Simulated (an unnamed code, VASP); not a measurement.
# GaAsO4 (P3_121): VASP beside the unnamed code

Aim: how closely do two programs agree when they are given the same cell, functional and k mesh? The cell is taken from a series of runs on this material, whose earlier steps may have relaxed, scaled, displaced or heated it; both programs get it as it stands.

Main program and level: unnamed code; plane waves, with VASP 6.6.1 beside it; PBEsol.

## (1) Starting point

It takes space group P3_121 (No. 152, trigonal). Conventional cell: a = 4.986 Å, b = 4.986 Å, c = 11.463 Å, α = 90.00°, β = 90.00°, γ = 120.00°. Nearest to Ga lie 4 O at 1.83 to 1.84 Å. Nearest to As lie 4 O at 1.69 Å. O has 1 As at 1.69 Å and 1 Ga at 1.84 Å nearest. Nearest to O lie 1 As at 1.69 Å and 1 Ga at 1.83 Å. Farther neighbours and most contacts between anions are not listed.

## (2) the unnamed code: relaxation of cell and atoms, PBEsol

The unnamed code runs on its default PAW (the set named soft_2) files.

The relaxed volume is the usual yardstick between codes: in a stiff, nearly cubic crystal its relative difference is about their pressure difference at one cell divided by the bulk modulus.

Contents of input.yaml:

```yaml
crystal:
  lattice:
    - [4.9859029, 0.0, 0.0]
    - [-2.4929514, 4.3179186, 0.0]
    - [0.0, 0.0, 11.4626594]
  atoms:
    - { symbol: Ga, position: [0.44848618, 0.0, 0.33333333] }
    - { symbol: Ga, position: [0.0, 0.44848618, 0.66666667] }
    - { symbol: Ga, position: [0.55151382, 0.55151382, 0.0] }
    - { symbol: As, position: [0.44670408, 0.0, 0.83333333] }
    - { symbol: As, position: [0.0, 0.44670408, 0.16666667] }
    - { symbol: As, position: [0.55329592, 0.55329592, 0.5] }
    - { symbol: O, position: [0.29901001, 0.39516517, 0.12904844] }
    - { symbol: O, position: [0.60483483, 0.90384484, 0.46238177] }
    - { symbol: O, position: [0.09615516, 0.70098999, 0.79571511] }
    - { symbol: O, position: [0.90384484, 0.60483483, 0.53761823] }
    - { symbol: O, position: [0.70098999, 0.09615516, 0.20428489] }
    - { symbol: O, position: [0.39516517, 0.29901001, 0.87095156] }
    - { symbol: O, position: [0.39606753, 0.32070897, 0.38236451] }
    - { symbol: O, position: [0.67929103, 0.07535856, 0.71569784] }
    - { symbol: O, position: [0.92464144, 0.60393247, 0.04903118] }
    - { symbol: O, position: [0.07535856, 0.67929103, 0.28430216] }
    - { symbol: O, position: [0.60393247, 0.92464144, 0.95096882] }
    - { symbol: O, position: [0.32070897, 0.39606753, 0.61763549] }
basis:
  ecutwfc: 420
  xc_grid: 2
hamiltonian:
  xc: pbesol
kpoints:
  mp_grid: { grid: [6, 6, 3] }
scf:
  occupations: { method: fermi_dirac, width: 0.01 }
  max_iter: 150
output:
  forces: true
  stress: true
relax:
  f_tol: 0.01
  max_steps: 60
  cell: {}
checkpoint:
  write: "../pbesol.run"
  compress: false
  write_wavefunctions: false
  write_every: 100000
```

On the command line:

```console
> dft run input.yaml --threads 4 --pin off --max-ram 5652MiB --backend cpu --events-out ev --progress --plain --runs-dir out
```

Numbers of over 12 decimals in the logs are rounded to 6 here.

The program printed:

```text
Engine: dft, aarch64-unknown-linux-gnu
Pseudopotentials: kind: paw
Pseudopotential: Ga, paw, valence charge 13, recommended cutoff 420 eV (normal), Ga.paw
Pseudopotential: As, paw, valence charge 15, recommended cutoff 420 eV (normal), As.paw
Pseudopotential: O, paw, valence charge 6, recommended cutoff 420 eV (normal), O.paw
Functional definition: PBEsol
  exchange = pbesol_x
  correlation = pbesol_c
Crystal: 18 atoms, lattice volume = 246.776 Å³
Basis set: ecut = 420 eV, 4809 PW (Γ), exchange–correlation on 72×72×160 points (8 copies of the dense FFT grid, shifted against one another)
Bands: 96, of which v1, the nominal top of the filled ones, is band 78 counted from 1 (77 counted from 0)
Symmetry: 6 space group operations
Space group: P3121 (ITA 152), of the structure as read, at distance tolerance 6.3e-5 Å
k-points: 17 of 108 (time reversal used)
Non-local potential: Ga, projectors of the file, l = 0: 2, l = 1: 2, l = 2: 3, l = 3: 1
Non-local potential: As, projectors of the file, l = 0: 2, l = 1: 2, l = 2: 3, l = 3: 1
Non-local potential: O, projectors of the file, l = 0: 2, l = 1: 2, l = 2: 1
PAW form: soft (Blöchl's): semilocal exchange-correlation on the pseudo side does not see the compensation charge
PAW frozen core: Ga, regenerated for the run's functional, and the local potential with it (the file was generated under x = pbe(κ = 0.804, μ = 0.219515), c = pbe(β = 0.066725))
PAW frozen core: As, regenerated for the run's functional, and the local potential with it (the file was generated under x = pbe(κ = 0.804, μ = 0.219515), c = pbe(β = 0.066725))
PAW frozen core: O, regenerated for the run's functional, and the local potential with it (the file was generated under x = pbe(κ = 0.804, μ = 0.219515), c = pbe(β = 0.066725))
PAW one-centre angular grid: Ga, 590 points (default); XC on 64 Gauss nodes
PAW one-centre angular grid: As, 590 points (default); XC on 64 Gauss nodes
PAW one-centre angular grid: O, 110 points (default); XC on 64 Gauss nodes
Initial density: superposition of atomic densities (neutral atoms: chi_scale 0, normalization atom), corrected by the library's trained network
Initial wavefunctions: pseudopotential atomic-orbital guess
Functional: x = pbesol(κ = 0.804, μ = 0.123457), c = pbesol(β = 0.046)
SCF iter   1: F=—  HF=-32395.712011 eV  |F-HF|=—  |Δ(HF+E_count)|=         —  Δρ=1.30e-2  dr2=3.27e-1  ethr=1.77e-3  ⟨swp⟩=6.1  Hψ=6338  notcnv=0  defer=19
preconditioner: auto → Resta (q_TF=auto, 2.528 Å⁻¹)  ε∞=3.7  [insulator: Δε(μ)=3.239 eV  Ē_g=16.135 eV  σ=0.010 eV  W_gap=1.00  n_scr=56 (ndim 8)  ℏωp=26.5 eV  f_vac=0.169  D(μ)=0.00/eV (n_scr^D=0)  ε∞_Penn≈3.7]
SCF iter   2: F=—  HF=-32395.622020 eV  |F-HF|=—  |Δ(HF+E_count)|=   9.00e-2  Δρ=1.69e-3  dr2=3.39e-3  ethr=2.09e-4  ⟨swp⟩=2.1  Hψ=2632  notcnv=0  defer=221
SCF iter   3: F=—  HF=-32395.622290 eV  |F-HF|=—  |Δ(HF+E_count)|=   2.69e-4  Δρ=8.00e-4  dr2=1.14e-3  ethr=2.17e-6  ⟨swp⟩=2.0  Hψ=2822  notcnv=0  defer=221
SCF iter   4: F=—  HF=-32395.622624 eV  |F-HF|=—  |Δ(HF+E_count)|=   3.35e-4  Δρ=3.80e-4  dr2=2.54e-4  ethr=7.29e-7  ⟨swp⟩=2.6  Hψ=2833  notcnv=0  defer=221
SCF iter   5: F=—  HF=-32395.622628 eV  |F-HF|=—  |Δ(HF+E_count)|=   3.25e-6  Δρ=8.38e-5  dr2=2.05e-5  ethr=1.63e-7  ⟨swp⟩=2.2  Hψ=2444  notcnv=0  defer=221
SCF iter   6: F=—  HF=-32395.622528 eV  |F-HF|=—  |Δ(HF+E_count)|=   9.93e-5  Δρ=3.41e-5  dr2=2.49e-6  ethr=1.31e-8  ⟨swp⟩=2.0  Hψ=2735  notcnv=0  defer=221
SCF iter   7: F=-32395.622533 eV  HF=-32395.622533 eV  |F-HF|=1.14e-7  |Δ(HF+E_count)|=   4.17e-6  Δρ=6.52e-6  dr2=9.40e-8  ethr=6.41e-11  ⟨swp⟩=3.0  Hψ=6706  notcnv=0
SCF 1 converged in 7 iterations: F = -32395.622533 eV  dr2 = 9.40e-8
  greatest PAW one-centre occupation: 1.000 electrons in one spin orbital (limit 2), on the As atom at site 3 (counted from 0), in its partial waves of l = 2
relax step   1: F+E_penalty+E_count = -32395.62253270 eV  Δ(F+E_penalty+E_count) = +0.000e0 eV  max|allowed force component| = 1.346e-1 eV/Å  Δτ_max = 0.0000 Å  P = +0.682 GPa  Ω = 246.776 Å³  (7 SCF iters, dr2 threshold 1.00e-7 eV, accepted)
[...]
relax step   5: F+E_penalty+E_count = -32395.63052705 eV  Δ(F+E_penalty+E_count) = -7.708e-3 eV  max|allowed force component| = 9.809e-3 eV/Å  Δτ_max = 0.0000 Å  P = +0.047 GPa  Ω = 248.522 Å³  stress off target by 6.29e-2 GPa  SCF on the basis re-selected at this cell (its energy is not comparable with the rows above)  (6 SCF iters)
[...]
relax step   6: F+E_penalty+E_count = -32395.62916477 eV  Δ(F+E_penalty+E_count) = +1.362e-3 eV  max|allowed force component| = 2.139e-3 eV/Å  Δτ_max = 0.0022 Å  P = -0.002 GPa  Ω = 248.873 Å³  energy of the carried Pulay correction = -1.444e-3 eV  (6 SCF iters, dr2 threshold 9.88e-9 eV, accepted)
[...]
relax step   7: F+E_penalty+E_count = -32395.63087492 eV  Δ(F+E_penalty+E_count) = -1.710e-3 eV  max|allowed force component| = 2.025e-3 eV/Å  Δτ_max = 0.0000 Å  P = +0.002 GPa  Ω = 248.873 Å³  stress off target by 2.74e-3 GPa  SCF on the basis re-selected at this cell (its energy is not comparable with the rows above)  (5 SCF iters)
basis re-selected at this cell: Δ(F+E_penalty+E_count) = -1.710e-3 eV, ΔP = +0.005 GPa vs the last step (what re-selecting the basis moved, of the pressure what is left beyond the Pulay correction that the steps carried, after the strain that the cell walked since its last selection, with what the two solves' SCF thresholds leave and, on support functions, any second-order correction that the steps lacked; it is no m [...]
SCF converged after 5 iterations
Free energy (F): -32395.630875 eV
Harris-Foulkes:  -32395.630875 eV  (|F-HF|=1.24e-10)
Internal energy: -32395.630875 eV  (E = F + TS)
E sigma→0 (E₀):  -32395.630875 eV
Fermi energy:    5.228163 eV
--- Per-component energies (eV) ---
  E_band       = -1481.375379
  E_kinetic    = 2748.893520
  E_local      = -18593.063020  (includes V_loc(G=0)·N_el)
  E_nonlocal   = -100.374044
  E_hartree    = 8513.577125
  E_xc         = -1298.712096
  E_vxc        = -1513.179049  (∫ρ·V_xc dr)
  E_paw        = -13105.988402  (= ΣΔE_a)
  E_vpaw       = -1050.836229  (= ΣTr[D̂ρ^β])
  E_aug_tail   = 0.028864  (compensation charges beyond the density's cutoff)
  E_ewald      = -10565.904496
  E_core_change = 5.911674  (= ΣΔE_core)
  E_smearing   = -0.000000  (= −TS)
  E_closure    = 0.000000  (closes the sum)
  Σ components = -32395.630875   (vs F -32395.630875, Δ=0.00e0)
--- Forces (eV/Å), atoms counted from 1 ---
  atom   1  Ga    -0.00071284     0.00000000    -0.00000000
  atom   2  Ga     0.00035642    -0.00061734    -0.00000000
  atom   3  Ga     0.00035642     0.00061734     0.00000000
  atom   4  As    -0.00156430     0.00000000    -0.00000000
  atom   5  As     0.00078215    -0.00135473     0.00000000
  atom   6  As     0.00078215     0.00135473    -0.00000000
  atom   7  O     -0.00103014     0.00009790    -0.00028610
  atom   8  O      0.00043029    -0.00094108    -0.00028610
  atom   9  O      0.00059985     0.00084318    -0.00028610
  atom  10  O     -0.00103014    -0.00009790     0.00028610
  atom  11  O      0.00043029     0.00094108     0.00028610
  atom  12  O      0.00059985    -0.00084318     0.00028610
  atom  13  O      0.00017021    -0.00202493    -0.00164550
  atom  14  O      0.00166854     0.00115987    -0.00164550
  atom  15  O     -0.00183875     0.00086506    -0.00164550
  atom  16  O      0.00017021     0.00202493     0.00164550
  atom  17  O      0.00166854    -0.00115987     0.00164550
  atom  18  O     -0.00183875    -0.00086506     0.00164550
  max |Σ_I F_I| component: 1.55e-16 eV/Å
--- Stress (GPa, compression-positive) ---
        0.002260       0.000000       0.000000
        0.000000       0.002260      -0.000000
        0.000000      -0.000000       0.002745
  P = ⅓ Tr σ = 0.0024 GPa (0.024 kbar)
--- Relaxed structure (5 steps of the walk, 5 accepted, 2 SCFs on fresh bases) ---
  F+E_penalty+E_count = -32395.63087492 eV   max|allowed force component| = 2.025e-3 eV/Å   (the final SCF, on the basis selected at the relaxed cell)
  cell:  # Å, volume = 248.8731 Å³
    - [5.005284, -2.8979727532539607e-8, 8.46650658089467e-19]
    - [-2.502642, 4.334703, -4.233253247995104e-19]
    - [1.946461511159166e-18, 0, 11.470698]
  atoms:
    - { symbol: Ga, position: [0.451634, 1.367929249828013e-19, 0.333333] }
    - { symbol: Ga, position: [-2.5925421527337386e-19, 0.451634, 0.666667] }
    - { symbol: Ga, position: [0.548366, 0.548366, 0] }
    - { symbol: As, position: [0.449946, 1.6345336841575526e-19, 0.833333] }
    - { symbol: As, position: [5.544633767743948e-17, 0.449946, 0.166667] }
    - { symbol: As, position: [0.550054, 0.550054, 0.5] }
    - { symbol: O, position: [0.297261, 0.396396, 0.129040] }
    - { symbol: O, position: [0.603604, 0.900865, 0.462373] }
    - { symbol: O, position: [0.099135, 0.702739, 0.795707] }
    - { symbol: O, position: [0.900865, 0.603604, 0.537627] }
    - { symbol: O, position: [0.702739, 0.099135, 0.204293] }
    - { symbol: O, position: [0.396396, 0.297261, 0.870960] }
    - { symbol: O, position: [0.395427, 0.317709, 0.382074] }
    - { symbol: O, position: [0.682291, 0.077718, 0.715407] }
    - { symbol: O, position: [0.922282, 0.604573, 0.048740] }
    - { symbol: O, position: [0.077718, 0.682291, 0.284593] }
    - { symbol: O, position: [0.604573, 0.922282, 0.951260] }
    - { symbol: O, position: [0.317709, 0.395427, 0.617926] }
```

Run time: 76 s. Hardware: 4 threads of Arm Neoverse V1, shared host.

(Part 1 of 2 ends here.)

[Lines on the potential files, build, host, timing and source positions are cut from VASP's logs without a mark.]

[Logs are printed without paths, hosts, clocks, repeated set-up lines and the standing remarks that a program may print on its own settings, such as how far it seeks lower states.]

[Hosts, paths, dates, database ids (printed as entryN), source tags and the programs' standing remarks are cut or masked in the printed files.]

[VASP runs that did not converge can be left out without a line of their own.]
